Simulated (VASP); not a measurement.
**MgS (Fm-3m): formation energy of the defect Sb_Mg**

Aim: the formation energy and local structure of the defect Sb_Mg in MgS (Fm-3m). The start is a computed cell from the Materials Project.

Method: PBEsol; plane waves and PAW (Mg, S), in the first sound run; inputs show where later runs differ, in VASP 6.6.1.

Report form: the programs' logs are mostly left out.

## (1) The host crystal

Symmetry: Fm-3m, No. 225, cubic system. The conventional cell has a = 5.209 Å, b = 5.209 Å, c = 5.209 Å, α = 90.00°, β = 90.00°, γ = 90.00°. Nearest to Mg lie 6 S at 2.60 Å. S has 6 Mg at 2.60 Å nearest. Farther neighbours and most contacts between anions are not listed.

## (2) The host at zero pressure

First cell and atoms are relaxed at a raised cutoff, so that later runs start from this functional's own cell.

INCAR reads:

```
SYSTEM = MgS
PREC = Accurate
ENCUT = 350
EDIFF = 1E-06
NELM = 120
ISMEAR = 0
SIGMA = 0.05
LREAL = .FALSE.
ALGO = Normal
GGA = PS
NBANDS = 10
LORBIT = 11
LWAVE = .FALSE.
LCHARG = .FALSE.
KPAR = 4
IBRION = 2
NSW = 40
ISIF = 3
EDIFFG = -0.02
POTIM = 0.4
```

POSCAR reads:

```
MgS
1.0
    0.0000000000      2.6043976000      2.6043976000
    2.6043976000      0.0000000000      2.6043976000
    2.6043976000      2.6043976000      0.0000000000
Mg S
1 1
Direct
    0.0000000000      0.0000000000      0.0000000000
    0.5000000000      0.5000000000      0.5000000000
```

KPOINTS reads:

```
Automatic mesh
0
Gamma
6 6 6
0 0 0
```

Potentials, in the order of the species: Mg and S (PBE family, release 64).

Run with:

```
$ mpirun -np 4 vasp_std
```

It took 2.2 s on 4 MPI ranks of Intel Xeon 6975P-C (Granite Rapids), shared host; peak memory 0.49 GiB.

The gap is read on the k-mesh alone, so it is an upper bound where the band edges lie off the mesh. The PAW data sets were made with PBE, which is usual practice but a small mismatch for other functionals. The run keeps the 48 symmetry operations of its start, so it cannot find a distortion of lower symmetry.

Relaxation path:

```csv
step,energy less that of the first step (eV),largest force (eV/Å),pressure (GPa),volume (Å³)
1,0.0000,0.0000,-1.32,35.33
2,-0.0025,0.0000,-0.02,34.74
```

```csv
"conventional cell, symmetrised",before,after,change
a (Å),5.209,5.180,-0.6 %
b (Å),5.209,5.180,-0.6 %
c (Å),5.209,5.180,-0.6 %
volume (Å³/atom),17.67,17.37,-1.7 %
```

The relaxed structure:

```
Mg S
1.0
     0.00000    2.58976    2.58976
     2.58976    0.00000    2.58976
     2.58976    2.58976    0.00000
Mg S
1 1
Direct
  0.00000 0.00000 0.00000
  0.50000 0.50000 0.50000
```

Numbers from this step:

| Property | Result |
| --- | --- |
| electronic cycles | 18 |
| electrons | 8 |
| free energy (TOTEN) | -9.071 eV |
| Fermi energy | 4.037 eV |
| metallic | no |
| gap on the k-mesh | 2.731 eV |
| least direct gap on the k-mesh | 3.700 eV |

The run ended after 2 ionic steps, 0.003 eV below its first step, once forces and stress met EDIFFG = -0.02.

## (3) Screening in the host

Charged cells interact with their images through the host's screening, so the correction needs its dielectric constant.

INCAR reads:

```
SYSTEM = MgS
PREC = Accurate
ENCUT = 300
EDIFF = 1E-08
NELM = 120
ISMEAR = 0
SIGMA = 0.05
LREAL = .FALSE.
ALGO = Normal
GGA = PS
NBANDS = 10
LWAVE = .FALSE.
LCHARG = .FALSE.
KPAR = 4
LEPSILON = .TRUE.
IBRION = 8
NSW = 1
```

POSCAR reads:

```
MgS
1.0
    0.0000000000      2.5897641477      2.5897641477
    2.5897641477      0.0000000000      2.5897641477
    2.5897641477      2.5897641477      0.0000000000
Mg S
1 1
Direct
    0.0000000000      0.0000000000      0.0000000000
    0.5000000000      0.5000000000      0.5000000000
```

KPOINTS reads:

```
Automatic mesh
0
Gamma
8 8 8
0 0 0
```

Run with:

```
$ mpirun -np 4 vasp_std
```

Wall time 17 s (4 MPI ranks); peak memory 0.6 GiB.

Energies printed during the response cycles are not total energies of the cell.

This step gave:

```yaml
pressure_of_the_cell: -0.2571 GPa
largest_force_of_the_cell: 0 eV/Å
fermi_energy: 4.007 eV
gap_on_the_k_mesh: 2.737 eV
least_direct_gap_on_the_k_mesh: 3.701 eV
```

Electronic dielectric tensor with local fields:

```
5.51 0.00 0.00
0.00 5.51 0.00
0.00 0.00 5.51
```

Ionic part of the static dielectric tensor:

```
9.21 0.00 0.00
0.00 9.21 0.00
0.00 0.00 9.21
```

Born effective charge (e), principal values of the symmetric part by kind of site:

```csv
atom,atoms with these values,low,middle,high,mean
Mg1,1,2.30,2.30,2.30,2.30
S2,1,-2.30,-2.30,-2.30,-2.30
```

In full for Mg1:

```
2.30 0.00 0.00
0.00 2.30 0.00
0.00 0.00 2.30
```

Lines of the infrared spectrum (strongest = 100):

```csv
position (cm⁻¹),lines merged,"squared mode dipole, relative"
243,3,100
```

The electrons screen with a mean of 5.51 and the ions add 9.21; the sum enters the correction.

## (4) The supercell without the defect

System of this step: MgS (Fm-3m). The cell holds 54 atoms: 27 Mg and 27 S. Its edges and angles: a = 10.987 Å, b = 10.987 Å, c = 10.987 Å, α = 60.0°, β = 60.0°, γ = 60.0°. It derives from MgS (MgS (Fm-3m)).

The same cell, mesh and cutoff without the defect give the energy to subtract and, in a gapped host, the band edges to count from, so that most errors cancel.

INCAR reads:

```
SYSTEM = MgS
PREC = Normal
ENCUT = 300
EDIFF = 1E-05
NELM = 120
ISMEAR = 0
SIGMA = 0.05
LREAL = Auto
ALGO = Fast
GGA = PS
LORBIT = 11
LWAVE = .FALSE.
LCHARG = .FALSE.
KPAR = 4
```

POSCAR reads:

```
MgS
1.0
    0.0000000000      7.7692924431      7.7692924431
    7.7692924431      0.0000000000      7.7692924431
    7.7692924431      7.7692924431      0.0000000000
Mg S
27 27
Direct
    0.0000000000      0.0000000000      0.0000000000
    0.0000000000      0.0000000000      0.3333333333
    0.0000000000      0.0000000000      0.6666666667
    0.0000000000      0.3333333333      0.0000000000
    0.0000000000      0.3333333333      0.3333333333
    0.0000000000      0.3333333333      0.6666666667
    0.0000000000      0.6666666667      0.0000000000
    0.0000000000      0.6666666667      0.3333333333
    0.0000000000      0.6666666667      0.6666666667
    0.3333333333      0.0000000000      0.0000000000
    0.3333333333      0.0000000000      0.3333333333
    0.3333333333      0.0000000000      0.6666666667
    0.3333333333      0.3333333333      0.0000000000
    0.3333333333      0.3333333333      0.3333333333
    0.3333333333      0.3333333333      0.6666666667
    0.3333333333      0.6666666667      0.0000000000
    0.3333333333      0.6666666667      0.3333333333
    0.3333333333      0.6666666667      0.6666666667
    0.6666666667      0.0000000000      0.0000000000
    0.6666666667      0.0000000000      0.3333333333
    0.6666666667      0.0000000000      0.6666666667
    0.6666666667      0.3333333333      0.0000000000
    0.6666666667      0.3333333333      0.3333333333
    0.6666666667      0.3333333333      0.6666666667
    0.6666666667      0.6666666667      0.0000000000
    0.6666666667      0.6666666667      0.3333333333
    0.6666666667      0.6666666667      0.6666666667
    0.1666666667      0.1666666667      0.1666666667
    0.1666666667      0.1666666667      0.5000000000
    0.1666666667      0.1666666667      0.8333333333
    0.1666666667      0.5000000000      0.1666666667
    0.1666666667      0.5000000000      0.5000000000
    0.1666666667      0.5000000000      0.8333333333
    0.1666666667      0.8333333333      0.1666666667
    0.1666666667      0.8333333333      0.5000000000
    0.1666666667      0.8333333333      0.8333333333
    0.5000000000      0.1666666667      0.1666666667
    0.5000000000      0.1666666667      0.5000000000
    0.5000000000      0.1666666667      0.8333333333
    0.5000000000      0.5000000000      0.1666666667
    0.5000000000      0.5000000000      0.5000000000
    0.5000000000      0.5000000000      0.8333333333
    0.5000000000      0.8333333333      0.1666666667
    0.5000000000      0.8333333333      0.5000000000
    0.5000000000      0.8333333333      0.8333333333
    0.8333333333      0.1666666667      0.1666666667
    0.8333333333      0.1666666667      0.5000000000
    0.8333333333      0.1666666667      0.8333333333
    0.8333333333      0.5000000000      0.1666666667
    0.8333333333      0.5000000000      0.5000000000
    0.8333333333      0.5000000000      0.8333333333
    0.8333333333      0.8333333333      0.1666666667
    0.8333333333      0.8333333333      0.5000000000
    0.8333333333      0.8333333333      0.8333333333
```

KPOINTS reads:

```
Automatic mesh
0
Gamma
2 2 2
0 0 0
```

Run with:

```
$ mpirun -np 4 vasp_std
```

Run time: 34 s. Hardware: 4 MPI ranks; peak memory 1.5 GiB; 2.2 min of CPU time.

A gap read on the k-mesh alone can miss the band edges.

This step gave:

| Item | Value |
| --- | --- |
| electronic cycles | 15 |
| electrons | 216 |
| free energy (TOTEN) | -244.8793 eV |
| Fermi energy | 4.049 eV |
| gap on the k-mesh | 2.735 eV |

No direct gap is given, since this cell folds other wave vectors onto the zone centre.

The perfect cell has a gap of 2.73 eV on this mesh, with its valence-band top at 3.802 eV, and charged states follow.

## (5) Reference Mg

This step: PBEsol; plane waves and PAW (Mg) (VASP 6.6.1).

System of this step: Mg. Symmetry: P6_3/mmc, No. 194, hexagonal system. Conventional cell: a = 3.210 Å, b = 3.210 Å, c = 5.213 Å, α = 90.00°, β = 90.00°, γ = 120.00°. Nearest to Mg lie 12 Mg at 3.20 to 3.21 Å.

The reference for Mg is its crystal, relaxed at the cutoff of the large cell.

INCAR reads:

```
SYSTEM = Mg
PREC = Normal
ENCUT = 300
EDIFF = 1E-05
NELM = 120
ISMEAR = 1
SIGMA = 0.1
LREAL = Auto
ALGO = Fast
GGA = PS
NBANDS = 8
LORBIT = 11
LWAVE = .FALSE.
LCHARG = .FALSE.
KPAR = 4
IBRION = 2
NSW = 25
ISIF = 3
EDIFFG = -0.02
POTIM = 0.4
```

POSCAR reads:

```
Mg
1.0
    3.2100000000      0.0000000000      0.0000000000
   -1.6050000000      2.7799415461      0.0000000000
    0.0000000000      0.0000000000      5.2130400000
Mg
2
Direct
    0.0000000000      0.0000000000      0.0000000000
    0.3333333333      0.6666666667      0.5000000000
```

KPOINTS reads:

```
Automatic mesh
0
Gamma
10 10 5
0 0 0
```

Potentials, in the order of the species: Mg (PBE family, release 64).

Run with:

```
$ mpirun -np 4 vasp_std
```

It took 2.2 s on 4 MPI ranks; peak memory 0.45 GiB; 6.4 s of CPU time.

The k-mesh is coarse for a metal. The run keeps the 24 symmetry operations of its start, so it cannot find a distortion of lower symmetry.

Relaxation path:

```csv
step,energy less that of the first step (eV),largest force (eV/Å),pressure (GPa),volume (Å³)
1,0.0000,0.0000,-1.16,46.52
2,-0.0062,0.0000,-0.49,45.61
3,-0.0086,0.0000,0.45,44.52
4,-0.0110,0.0000,0.61,44.35
5,-0.0110,0.0000,0.61,44.35
6,-0.0123,0.0000,0.13,44.89
```

```csv
"conventional cell, symmetrised",before,after,change
a (Å),3.210,3.140,-2.2 %
b (Å),3.210,3.140,-2.2 %
c (Å),5.213,5.258,+0.9 %
volume (Å³/atom),23.26,22.44,-3.5 %
```

The relaxed structure:

```xyz
2
Lattice="3.1399 0.0000 0.0000 -1.5699 2.7192 0.0000 0.0000 0.0000 5.2576" Properties=species:S:1:pos:R:3 pbc="T T T"
Mg    0.0000    0.0000    0.0000
Mg    0.0000    1.8128    2.6288
```

Numbers from this step:

```
electronic cycles       : 27
electrons               : 4
free energy (TOTEN)     : -3.442 eV
energy at zero smearing : -3.442 eV
Fermi energy            : 2.751 eV
metallic                : yes
```

The run ended after 6 ionic steps, 0.012 eV below its first step, once forces and stress met EDIFFG = -0.02.

Energy at zero smearing: -3.44165 eV.

## (6) Reference Sb

This step: PBEsol; plane waves and PAW (Sb) (VASP 6.6.1).

System of this step: Sb. It takes space group R-3m (No. 166, trigonal). Conventional cell: a = 4.345 Å, b = 4.345 Å, c = 11.243 Å, α = 90.00°, β = 90.00°, γ = 120.00°. Nearest to Sb lie 3 Sb at 2.92 Å.

The reference for Sb is its crystal, relaxed at the cutoff of the large cell.

Edit INCAR of step 5 so:

```diff
@@ -1,2 +1,2 @@
-SYSTEM = Mg
+SYSTEM = Sb
 PREC = Normal
@@ -5,3 +5,3 @@
 NELM = 120
-ISMEAR = 1
+ISMEAR = 0
 SIGMA = 0.1
@@ -10,3 +10,3 @@
 GGA = PS
-NBANDS = 8
+NBANDS = 11
 LORBIT = 11
```

POSCAR reads:

```
Sb
1.0
    3.9521431270     -2.1727090702      0.0000000000
    3.9521431270      2.1727090702      0.0000000000
    2.7576862078      0.0000000000      3.5686505544
Sb
2
Direct
    0.7670000000      0.7670000000      0.7670000000
    0.2330000000      0.2330000000      0.2330000000
```

KPOINTS reads:

```
Automatic mesh
0
Gamma
8 8 8
0 0 0
```

PAW data sets: Sb (PBE family, release 64).

Run with:

```
$ mpirun -np 4 vasp_std
```

Wall time 5.8 s (4 MPI ranks); peak memory 0.53 GiB; 21 s of CPU time.

The run keeps the 12 symmetry operations of its start, so it cannot find a distortion of lower symmetry.

Relaxation path:

```csv
step,energy less that of the first step (eV),largest force (eV/Å),pressure (GPa),volume (Å³)
1,0.0000,0.1707,-0.56,61.29
2,-0.0033,0.1487,0.09,60.53
3,-0.0037,0.1270,0.33,60.16
4,-0.0054,0.0257,0.06,60.29
5,-0.0055,0.0021,-0.02,60.32
6,-0.0055,0.0050,-0.04,60.33
7,-0.0056,0.0030,-0.01,60.28
```

```csv
"conventional cell, symmetrised",before,after,change
a (Å),4.345,4.331,-0.3 %
b (Å),4.345,4.331,-0.3 %
c (Å),11.243,11.130,-1.0 %
volume (Å³/atom),30.64,30.14,-1.6 %
```

The atoms that moved most (Å, as changes of fractional coordinates times the final cell):

```csv
atom,dx,dy,dz,length
Sb1,-0.020,0.000,-0.007,0.021
Sb2,0.020,0.000,0.007,0.021
```

The relaxed structure:

```xyz
2
Lattice="3.9149 -2.1657 -0.0082 3.9149 2.1657 -0.0082 2.7243 0.0000 3.5489" Properties=species:S:1:pos:R:3 pbc="T T T"
Sb    8.0754    0.0000    2.7029
Sb    2.4787    0.0000    0.8296
```

Numbers from this step:

```
electronic cycles       : 29
electrons               : 10
free energy (TOTEN)     : -9.121 eV
energy at zero smearing : -9.120 eV
Fermi energy            : 7.172 eV
```

The run ended after 7 ionic steps, 0.006 eV below its first step, once forces and stress met EDIFFG = -0.02.

Energy at zero smearing: -9.12024 eV.

## (7) Relaxing the atoms

This step: PBEsol; plane waves and PAW (S) (VASP 6.6.1).

System of this step: S8. The cell holds 8 atoms: 8 S. Cell: a = 14.000 Å, b = 14.500 Å, c = 11.000 Å, α = 90.0°, β = 90.0°, γ = 90.0°. Vacuum lies along a, b and c.

S is not exchanged here; its energy serves the host's formation enthalpy.

INCAR reads:

```
SYSTEM = S
PREC = Normal
ENCUT = 300
EDIFF = 1E-05
NELM = 120
ISMEAR = 0
SIGMA = 0.01
LREAL = Auto
ALGO = Fast
GGA = PS
NBANDS = 32
LORBIT = 11
LWAVE = .FALSE.
LCHARG = .FALSE.
NCORE = 4
IBRION = 2
NSW = 30
ISIF = 2
EDIFFG = -0.03
POTIM = 0.4
MAXMIX = 40
ISYM = 0
```

POSCAR reads:

```
S
1.0
   14.0000000000      0.0000000000      0.0000000000
    0.0000000000     14.5000000000      0.0000000000
    0.0000000000      0.0000000000     11.0000000000
S
8
Direct
    0.6692857100      0.5000000000      0.5454545500
    0.6197030800      0.6155753800      0.4545454500
    0.5000000000      0.6634482800      0.5454545500
    0.3802969200      0.6155753800      0.4545454500
    0.3307142900      0.5000000000      0.5454545500
    0.3802969200      0.3844246200      0.4545454500
    0.5000000000      0.3365517200      0.5454545500
    0.6197030800      0.3844246200      0.4545454500
```

KPOINTS reads:

```
Automatic mesh
0
Gamma
1 1 1
0 0 0
```

The projector-augmented-wave data sets are S (PBE family, release 64).

Run with:

```
$ mpirun -np 4 vasp_gam
```

Wall time 8.2 s (4 MPI ranks); peak memory 0.79 GiB.

The steps of the relaxation:

```csv
step,energy less that of the first step (eV),largest force (eV/Å)
1,0.0000,0.4915
2,-0.0365,0.0091
```

The atoms that moved most (Å):

```csv
atom,dx,dy,dz,length
S7,0.000,0.007,-0.018,0.019
S3,0.000,-0.007,-0.018,0.019
S4,0.005,-0.005,0.017,0.019
S6,0.005,0.005,0.017,0.019
S2,-0.005,-0.005,0.017,0.019
S8,-0.005,0.005,0.017,0.019
S5,0.007,0.000,-0.017,0.018
S1,-0.007,0.000,-0.017,0.018
```

The relaxed structure:

```
S
1.0
    14.00000    0.00000    0.00000
     0.00000   14.50000    0.00000
     0.00000    0.00000   11.00000
S
8
Direct
  0.66878 0.50000 0.54390
  0.61932 0.61522 0.45612
  0.50000 0.66294 0.54386
  0.38068 0.61522 0.45612
  0.33122 0.50000 0.54390
  0.38068 0.38478 0.45612
  0.50000 0.33706 0.54386
  0.61932 0.38478 0.45612
```

This step gave:

```yaml
electronic_cycles: 34
electrons: 48
free_energy_toten: -34.81 eV
gap_between_the_highest_filled_and_lowest_empty_level: 3.374 eV
```

The run ended after 2 ionic steps, 0.036 eV below its first step, once the forces on the free atoms met EDIFFG = -0.03.

Energy at zero smearing: -34.81027 eV.

[end of part 1 of 2]

[Lines on the potential files, build, host, timing and source positions are cut from VASP's logs without a mark.]

[Logs are printed without paths, hosts, clocks, repeated set-up lines and the standing remarks that a program may print on its own settings, such as how far it seeks lower states.]

[Hosts, paths, dates, database ids (printed as entryN), source tags and the programs' standing remarks are cut or masked in the printed files.]

[Runs that stopped without an error message from VASP are left out.]

[In band tables of VASP the shares of atoms and orbitals are scaled to a sum of 1 inside the atoms' spheres.]
